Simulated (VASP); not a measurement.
# ScCu (Pm-3m) in VASP: further runs

ScCu is run at these levels: r2SCAN; tasks: single point, relaxation of cell and atoms.

Everything below comes from runs of VASP 6.6.1. Logs are shortened: lines on timing, memory, paths and dates and some standing lists are left out, and cuts for length are marked.

**1. The cell of the first run**

The structure is cubic, space group Pm-3m (No. 221). Conventional cell: a = 3.077 Å, b = 3.077 Å, c = 3.077 Å, α = 90.00°, β = 90.00°, γ = 90.00°. Sc (site symmetry m-3m) has 8 Cu at 2.66 Å and 6 Sc at 3.08 Å within 3.5 Å. Within 3.5 Å of Cu (site symmetry m-3m) lie 8 Sc at 2.66 Å and 6 Cu at 3.08 Å.

**2. Single point, r2SCAN**

Input file POSCAR:

```
ScCu
1.0
    3.0770764836      0.0000000000      0.0000000000
    0.0000000000      3.0770764836      0.0000000000
    0.0000000000      0.0000000000      3.0770764836
Sc Cu
1 1
Direct
    0.5000000000      0.5000000000      0.5000000000
    0.0000000000      0.0000000000      0.0000000000
```

Input file INCAR.step1:

```
ALGO     = Normal         # electronic algorithm
EDIFF    = 1E-4           # SCF threshold, eV
ENCUT    = 520            # plane-wave cutoff, eV
GGA      = PE             # functional
ISMEAR   = -1             # smearing method
LASPH    = T              # aspherical terms in the spheres
LCHARG   = F              # write CHGCAR
LREAL    = F              # projectors in reciprocal space
LWAVE    = T              # write WAVECAR
NBANDS   = 18             # bands
NELM     = 80             # most SCF steps
PREC     = Accurate       # precision mode
SIGMA    = 0.1            # smearing width, eV
```

Input file INCAR.step2:

```
ALGO     = Normal         # electronic algorithm
EDIFF    = 1E-6           # SCF threshold, eV
ENCUT    = 520            # plane-wave cutoff, eV
ISIF     = 2              # what is computed and relaxed
ISMEAR   = -1             # smearing method
ISTART   = 1            
LASPH    = T              # aspherical terms in the spheres
LCHARG   = F              # write CHGCAR
LMIXTAU  = T            
LREAL    = F              # projectors in reciprocal space
LWAVE    = F              # write WAVECAR
METAGGA  = R2SCAN         # meta-GGA
NBANDS   = 18             # bands
NELM     = 80             # most SCF steps
PREC     = Accurate       # precision mode
SIGMA    = 0.1            # smearing width, eV
```

Input file KPOINTS:

```
k-points
0
Gamma
  10 10 10
```

Potentials or basis: VASP PAW PBE potentials, release 64 (Sc_sv, Cu).

Started as:

```console
> cat potpaw_PBE.64/Sc_sv/POTCAR potpaw_PBE.64/Cu/POTCAR > POTCAR
> cp INCAR.step1 INCAR
> mpirun -np 1 vasp_std > vasp.out
> cp INCAR.step2 INCAR
> mpirun -np 1 vasp_std > vasp.out
```

OUTCAR:

```text
EDIFF = 1E-6
   ENCUT = 520
   ISIF = 2
   ISMEAR = -1
   ISTART = 1
   LASPH = T
   LREAL = F
   METAGGA = R2SCAN
   NELM = 80
   PREC = Accurate

 ion  position               nearest neighbor table
   1  0.500  0.500  0.500-   2 2.66   2 2.66   2 2.66   2 2.66   2 2.66   2 2.66   2 2.66   2 2.66

   2  0.000  0.000  0.000-   1 2.66   1 2.66   1 2.66   1 2.66   1 2.66   1 2.66   1 2.66   1 2.66

  LATTYP: Found a simple cubic cell.
 ALAT       =     3.0770764836

  Lattice vectors:

 A1 = (   3.0770764836,   0.0000000000,   0.0000000000)
 A2 = (   0.0000000000,   3.0770764836,   0.0000000000)
 A3 = (   0.0000000000,   0.0000000000,   3.0770764836)

Analysis of symmetry for initial positions (statically):
=====================================================================
 Subroutine PRICEL returns:
 Original cell was already a primitive cell.

 Routine SETGRP: Setting up the symmetry group for a
 simple cubic supercell.

 Subroutine GETGRP returns: Found 48 space group operations
 (whereof 48 operations were pure point group operations)
 out of a pool of 48 trial point group operations.

The static configuration has the point symmetry O_h .

Analysis of symmetry for dynamics (positions and initial velocities):
=====================================================================
 Subroutine PRICEL returns:
 Original cell was already a primitive cell.

 Routine SETGRP: Setting up the symmetry group for a
 simple cubic supercell.

 Subroutine GETGRP returns: Found 48 space group operations
 (whereof 48 operations were pure point group operations)
 out of a pool of 48 trial point group operations.

The dynamic configuration has the point symmetry O_h .

 Subroutine INISYM returns: Found 48 space group operations
 (whereof 48 operations are pure point group operations),
 and found     1 'primitive' translations

----------------------------------------------------------------------------------------

                                     Primitive cell

  volume of cell :      29.1350

  direct lattice vectors                    reciprocal lattice vectors
     3.077076484  0.000000000  0.000000000     0.324983797  0.000000000  0.000000000
     0.000000000  3.077076484  0.000000000     0.000000000  0.324983797  0.000000000
     0.000000000  0.000000000  3.077076484     0.000000000  0.000000000  0.324983797

  length of vectors
     3.077076484  3.077076484  3.077076484     0.324983797  0.324983797  0.324983797

  position of ions in fractional coordinates (direct lattice)
     0.500000000  0.500000000  0.500000000
     0.000000000  0.000000000  0.000000000

  ion indices of the primitive-cell ions
   primitive index   ion index
                 1           1
                 2           2

----------------------------------------------------------------------------------------

 KPOINTS: k-points

Automatic generation of k-mesh.
 Grid dimensions read from file:
 generate k-points for:   10   10   10

 Generating k-lattice:

  Cartesian coordinates                     Fractional coordinates (reciprocal lattice)
     0.032498380  0.000000000  0.000000000     0.100000000  0.000000000  0.000000000
     0.000000000  0.032498380  0.000000000     0.000000000  0.100000000  0.000000000
     0.000000000  0.000000000  0.032498380     0.000000000  0.000000000  0.100000000

  Length of vectors
     0.032498380  0.032498380  0.032498380

  Shift w.r.t. Gamma in fractional coordinates (k-lattice)
     0.000000000  0.000000000  0.000000000

 Subroutine IBZKPT returns following result:
 ===========================================

 Found     56 irreducible k-points:

 Following reciprocal coordinates:
            Coordinates               Weight
  0.000000  0.000000  0.000000      1.000000
  0.100000  0.000000  0.000000      6.000000
  0.200000  0.000000  0.000000      6.000000
  0.300000  0.000000  0.000000      6.000000
  0.400000  0.000000  0.000000      6.000000
  0.500000  0.000000  0.000000      3.000000
[... 16 lines left out ...]
  0.200000  0.100000  0.100000     24.000000
  0.300000  0.100000  0.100000     24.000000
 [... further k-points ...]
   k-points           NKPTS =     56   k-points in BZ     NKDIM =     56   number of bands    NBANDS=     18
   number of dos      NEDOS =    301   number of ions     NIONS =      2
   total plane-waves  NPLWV =  13824
   dimension x,y,z NGX =    24 NGY =   24 NGZ =   24
   dimension x,y,z NGXF=    48 NGYF=   48 NGZF=   48
   ions per type =               1   1
   NGX,Y,Z   is equivalent  to a cutoff of  12.97, 12.97, 12.97 a.u.
   NGXF,Y,Z  is equivalent  to a cutoff of  25.93, 25.93, 25.93 a.u.
 SYSTEM =  unknown system
   PREC   = accura    normal or accurate (medium, high low for compatibility)
   ISTART =      1    job   : 0-new  1-cont  2-samecut
   ICHARG =      0    charge: 1-file 2-atom 10-const
   ISPIN  =      1    spin polarized calculation?
   LNONCOLLINEAR =      F non collinear calculations
   LSORBIT =      F    spin-orbit coupling
   LASPH  =      T    aspherical Exc in radial PAW
   ENCUT  =  520.0 eV  38.22 Ry    6.18 a.u.   5.72  5.72  5.72*2*pi/ulx,y,z
   NELM   =     80;   NELMIN=  2; NELMDL=  0     # of ELM steps
   EDIFF  = 0.1E-05   stopping-criterion for ELM
   LREAL  =      F    real-space projection
   EDIFFG = 0.1E-04   stopping-criterion for IOM
   NSW    =      0    number of steps for IOM
   IBRION =     -1    ionic relax: 0-MD 1-quasi-New 2-CG
   NFREE  =      0    steps in history (QN), initial steepest desc. (CG)
   ISIF   =      2    stress and relaxation
   ISYM   =      2    0-nonsym 1-usesym 2-fastsym
   POTIM  = 0.5000    time-step for ionic-motion
   TEBEG  =    0.0;   TEEND  =   0.0 temperature during run
   PSTRESS=    0.0 pullay stress
   NELECT =      22.0000    total number of electrons
   NUPDOWN=      -1.0000    fix difference up-down
   EMIN   =  10.00;   EMAX   =-10.00  energy-range for DOS
   EFERMI =   0.00;   METHOD = LEGACY
   ISMEAR =    -1;   SIGMA  =   0.10  broadening in eV -4-tet -1-fermi 0-gaus
   EFERMI_NEDOS =   21; number of points for ismear=-14 and -15
   IALGO  =     38    algorithm
   IMIX   =      4    mixing-type and parameters
     AMIX     =   0.40;   BMIX     =  1.00
     AMIX_MAG =   1.60;   BMIX_MAG =  1.00
  volume/ion in A,a.u.               =      14.57        98.31
  Fermi-wavevector in a.u.,A,eV,Ry     =   1.490770  2.817148 30.237539  2.222396
  Thomas-Fermi vector in A             =   2.603510
   LORBIT       =      0    0 simple, 1 ext, 2 COOP (PROOUT), +10 PAW based schemes
   METAGGA = R2SCAN    functional components
   LHFCALC =     F    Hartree Fock is set to
   AEXX    =    0.0000 exact exchange contribution
   IVDW    =     0    specifies the selected vdW correction
   LEPSILON=     F    determine dielectric tensor
   LRPA    =     F    only Hartree local field effects (RPA)
 non-spin polarized calculation
  energy-cutoff  :      520.00
  volume of cell :       29.13
 maximum number of plane-waves:       804
 NGX is ok and might be reduce to    24
   NGX = 11   NGY = 11   NGZ = 11

 number of electron      21.9999966 magnetization

 Free energy of the ion-electron system (eV)
  ---------------------------------------------------
  ext. energy  EPLUGINS =         0.00000000
  ---------------------------------------------------
  free energy    TOTEN  =       -22.47143643 eV

  energy without entropy =      -22.42400797  energy(sigma->0) =      -22.44772220

 E-fermi :   7.0339     XC(G=0): -12.9093

 val. band max:        7.0319610903   @ k =   0.3000   0.3000   0.1000
 cond. band min:       7.0942437159   @ k =   0.4000   0.4000   0.1000
 fundamental gap:      0.0622826256
 Fermi energy:         7.0338905293

 k-point     1 :       0.0000    0.0000    0.0000
  band No.  band energies     occupation
      1     -44.3511      2.00000
      2     -21.8649      2.00000
      3     -21.8649      2.00000
      4     -21.8649      2.00000
      5      -1.1649      2.00000
      6       2.2390      2.00000
[... 10 lines left out ...]
     17      15.1177      0.00000
     18      15.1177      0.00000

 k-point     2 :       0.1000    0.0000    0.0000
  band No.  band energies     occupation
      1     -44.3467      2.00000
      2     -21.9073      2.00000
      3     -21.8615      2.00000
      4     -21.8615      2.00000
      5      -0.9664      2.00000
      6       2.2866      2.00000
[... 10 lines left out ...]
     17      15.6590      0.00000
     18      15.6590      0.00000

 k-point     3 :       0.2000    0.0000    0.0000
  band No.  band energies     occupation
      1     -44.3353      2.00000
      2     -22.0169      2.00000
      3     -21.8525      2.00000
      4     -21.8525      2.00000
      5      -0.3928      2.00000
      6       2.4157      2.00000
[... 10 lines left out ...]
     17      16.9192      0.00000
     18      16.9192      0.00000

 k-point     4 :       0.3000    0.0000    0.0000
  band No.  band energies     occupation
      1     -44.3211      2.00000
      2     -22.1497      2.00000
      3     -21.8414      2.00000
      4     -21.8414      2.00000
      5       0.4844      2.00000
      6       2.5852      2.00000
[... 10 lines left out ...]
     17      18.5117      0.00000
     18      18.5117      0.00000

 k-point     5 :       0.4000    0.0000    0.0000
  band No.  band energies     occupation
      1     -44.3096      2.00000
      2     -22.2553      2.00000
      3     -21.8323      2.00000
      4     -21.8323      2.00000
      5       1.4774      2.00000
      6       2.7318      2.00000
[... 10 lines left out ...]
     17      19.6800      0.00000
     18      20.2798      0.00000

 k-point     6 :       0.5000    0.0000    0.0000
  band No.  band energies     occupation
      1     -44.3052      2.00000
      2     -22.2951      2.00000
      3     -21.8289      2.00000
      4     -21.8289      2.00000
      5       1.9887      2.00000
      6       2.7904      2.00000
[... 307 lines left out ...]
 k-point    21 :       0.5000    0.5000    0.0000
  band No.  band energies     occupation
      1     -44.2628      2.00000
      2     -22.2191      2.00000
      3     -22.2191      2.00000
      4     -21.7875      2.00000
      5       1.8047      2.00000
      6       2.2944      2.00000
[... 10 lines left out ...]
     17      15.4536      0.00000
     18      16.3699      0.00000

 k-point    22 :       0.1000    0.1000    0.1000
  band No.  band energies     occupation
      1     -44.3381      2.00000
      2     -21.9069      2.00000
      3     -21.8960      2.00000
      4     -21.8960      2.00000
      5      -0.5832      2.00000
      6       2.4002      2.00000
[... 10 lines left out ...]
     17      15.1391      0.00000
     18      15.6013      0.00000

 k-point    23 :       0.2000    0.1000    0.1000
  band No.  band energies     occupation
      1     -44.3268      2.00000
      2     -22.0079      2.00000
      3     -21.8920      2.00000
      4     -21.8865      2.00000
      5      -0.0389      2.00000
      6       2.5079      2.00000
[... 10 lines left out ...]
     17      16.2643      0.00000
     18      16.3787      0.00000

 k-point    24 :       0.3000    0.1000    0.1000
  band No.  band energies     occupation
      1     -44.3128      2.00000
      2     -22.1382      2.00000
      3     -21.8791      2.00000
      4     -21.8749      2.00000
      5       0.7801      2.00000
      6       2.6487      2.00000
[... 10 lines left out ...]
     17      17.4856      0.00000
     18      17.4980      0.00000

 [... further k-points ...]
[... 5 lines left out ...]
  --------------------------------------------------------------------------------------
  -------------------------------------------------------------------------------------
  Total        3.8133793      3.8133793      3.8133793     -0.0000000      0.0000000     -0.0000000
  in kB      209.7035180    209.7035180    209.7035180     -0.0000000      0.0000000     -0.0000000
  external PRESSURE =     209.7035180 kB  Pullay stress =       0.0000000 kB

 VOLUME and BASIS-vectors are now :
 -----------------------------------------------------------------------------
  energy-cutoff  :      520.00
  volume of cell :       29.13
      direct lattice vectors                 reciprocal lattice vectors
     3.077076484  0.000000000  0.000000000     0.324983797  0.000000000  0.000000000
     0.000000000  3.077076484  0.000000000     0.000000000  0.324983797  0.000000000
     0.000000000  0.000000000  3.077076484     0.000000000  0.000000000  0.324983797

 POSITION                                       TOTAL-FORCE (eV/Angst)
 -----------------------------------------------------------------------------------
      1.53854      1.53854      1.53854         0.000000      0.000000      0.000000
      0.00000      0.00000      0.00000         0.000000      0.000000      0.000000
 -----------------------------------------------------------------------------------
    total drift:                                0.000000      0.000000     -0.000000

  FREE ENERGIE OF THE ION-ELECTRON SYSTEM (eV)
  ---------------------------------------------------
  free  energy   TOTEN  =       -22.4714364321 eV

  energy  without entropy=      -22.4240079742  energy(sigma->0) =      -22.44772220
```

Run time: 56 s. Hardware: 1 thread of Intel Xeon Platinum 8259CL at 2.50GHz (Skylake/Cascade Lake), shared host; peak memory 0.16 GiB.

What came out:

* Free energy: -22.4714 eV
* Pressure: 21.0 GPa
* Band gap on the k mesh: zero (bands 11 and 12 overlap by 2.78 eV)

Levels at points of the mesh, in eV from the Fermi level:
| k point | band 8 | band 9 | band 10 | band 11 | band 12 | band 13 | band 14 | band 15 |
| --- | --- | --- | --- | --- | --- | --- | --- | --- |
| (0.00, 0.00, 0.00) | -3.60 | -3.60 | -3.60 | 0.74 | 0.74 | 4.06 | 4.06 | 4.06 |
| (0.50, 0.00, 0.00) | -3.73 | -3.73 | -3.47 | -2.31 | 0.39 | 1.69 | 1.69 | 3.93 |
| (0.50, 0.50, 0.00) | -4.04 | -3.16 | -2.06 | 0.18 | 0.18 | 1.30 | 3.20 | 3.20 |
| (0.50, 0.50, 0.50) | -3.14 | -3.14 | -2.04 | -2.04 | -2.04 | 4.22 | 5.03 | 5.03 |

Caveat: the cell stands under pressure; the PAW data sets were made with another functional, which shifts forces and pressure a little.

**3. Relaxation of cell and atoms, r2SCAN, target pressure 20 GPa, at which the enthalpy is minimised**

This run uses another cell than the first one, of 17.30 Å³/atom.

Input file POSCAR:

```
ScCu
1.0
    3.2586030000      0.0000000000      0.0000000000
    0.0000000000      3.2586030000      0.0000000000
    0.0000000000      0.0000000000      3.2586030000
Sc Cu
1 1
Direct
    0.5000000000      0.5000000000      0.5000000000
    0.0000000000      0.0000000000      0.0000000000
```

Input file INCAR.step1:

```
SYSTEM = ScCu
PREC     = Accurate       ! precision mode
ENCUT    = 600            ! plane-wave cutoff, eV
ISMEAR   = -1             ! smearing method
SIGMA    = 0.1            ! smearing width, eV
LREAL    = .FALSE.        ! projectors in reciprocal space
LASPH    = .TRUE.         ! aspherical terms in the spheres
NELM     = 100            ! most SCF steps
GGA      = PE             ! functional
ALGO     = Normal         ! electronic algorithm
EDIFF    = 1E-4           ! SCF threshold, eV
LWAVE    = .TRUE.         ! write WAVECAR
LCHARG   = .FALSE.        ! write CHGCAR
```

Input file INCAR.step2:

```
SYSTEM = ScCu
PREC     = Accurate       ! precision mode
ENCUT    = 600            ! plane-wave cutoff, eV
EDIFF    = 1E-6           ! SCF threshold, eV
ISMEAR   = -1             ! smearing method
SIGMA    = 0.1            ! smearing width, eV
LREAL    = .FALSE.        ! projectors in reciprocal space
LASPH    = .TRUE.         ! aspherical terms in the spheres
NELM     = 100            ! most SCF steps
ALGO     = Normal         ! electronic algorithm
ISIF     = 3              ! what is computed and relaxed
LWAVE    = .FALSE.        ! write WAVECAR
LCHARG   = .FALSE.        ! write CHGCAR
METAGGA  = R2SCAN         ! meta-GGA
LMIXTAU  = .TRUE.       
IBRION   = 2              ! ionic algorithm
NSW      = 100            ! ionic steps
EDIFFG   = -0.01          ! ionic threshold
PSTRESS  = 200.0        
ISTART   = 1
```

Input file KPOINTS:

```
regular mesh
0
G
  10 10 10
  0 0 0
```

Potentials or basis: VASP PAW PBE potentials, release 64 (Sc_sv, Cu).

Started as:

```console
> cat potpaw_PBE.64/Sc_sv/POTCAR potpaw_PBE.64/Cu/POTCAR > POTCAR
> cp INCAR.step1 INCAR
> mpirun -np 1 vasp_std > vasp.out
> cp INCAR.step2 INCAR
> mpirun -np 1 vasp_std > vasp.out
```

Wall time 10 min (1 thread of Intel Xeon Platinum 8259CL at 2.50GHz (Skylake/Cascade Lake), shared host); peak memory 0.2 GiB.

Results (log left out):

| Property | Result |
| --- | --- |
| Free energy | -22.4921 eV |
| Relaxed volume | 14.64 Å³/atom |
| Relaxed cell | a = 3.082 Å, b = 3.082 Å, c = 3.082 Å, α = 90.00°, β = 90.00°, γ = 90.00° |
| Space group after relaxing (to 0.1 Å) | Pm-3m (No. 221) |
| Energy change on relaxing (the run minimises the enthalpy) | +133.1 meV/atom |
| Ionic steps | 7 |
| Pressure after relaxing | 20.0 GPa |
| Band gap on the k mesh | zero (bands 11 and 12 overlap by 2.76 eV) |

The path:
| step | energy change (eV) | largest force (eV/Å) | pressure (GPa) | volume (Å³) |
| --- | --- | --- | --- | --- |
| 1 | 0.0000 | 0.0000 | -1.21 | 34.60 |
| 2 | 1.4615 | 0.0000 | 63.90 | 24.35 |
| 3 | 0.2441 | 0.0000 | 18.99 | 29.45 |
| 4 | 0.2619 | 0.0000 | 19.78 | 29.31 |
| 5 | 0.2744 | 0.0000 | 20.36 | 29.21 |
| 6 | 0.2588 | 0.0000 | 19.58 | 29.33 |
| 7 | 0.2663 | 0.0000 | 19.98 | 29.27 |

Final structure:
```
Sc Cu
1.0
     3.08184    0.00000    0.00000
     0.00000    3.08184    0.00000
     0.00000    0.00000    3.08184
Sc Cu
1 1
Cartesian
  1.5409 1.5409 1.5409
  0.0000 0.0000 3.0818
```

Levels at points of the mesh, in eV from the Fermi level:
```csv
k point,band 9,band 10,band 11,band 12,band 13,band 14
"(0.00, 0.00, 0.00)",-3.58,-3.58,0.74,0.74,4.04,4.04
"(0.50, 0.00, 0.00)",-3.72,-3.45,-2.31,0.40,1.69,1.69
"(0.50, 0.50, 0.00)",-3.14,-2.05,0.18,0.18,1.29,3.18
"(0.50, 0.50, 0.50)",-3.13,-2.03,-2.03,-2.03,4.20,5.01
```

Caveat: the cell is relaxed towards a set pressure, so the run minimises the enthalpy, not the energy; the volume moved by over 15 % at a fixed basis, so the end points are rough; the PAW data sets were made with another functional, which shifts forces and pressure a little.

The gap in the log of VASP goes by the Fermi energy; the results here count the filled bands.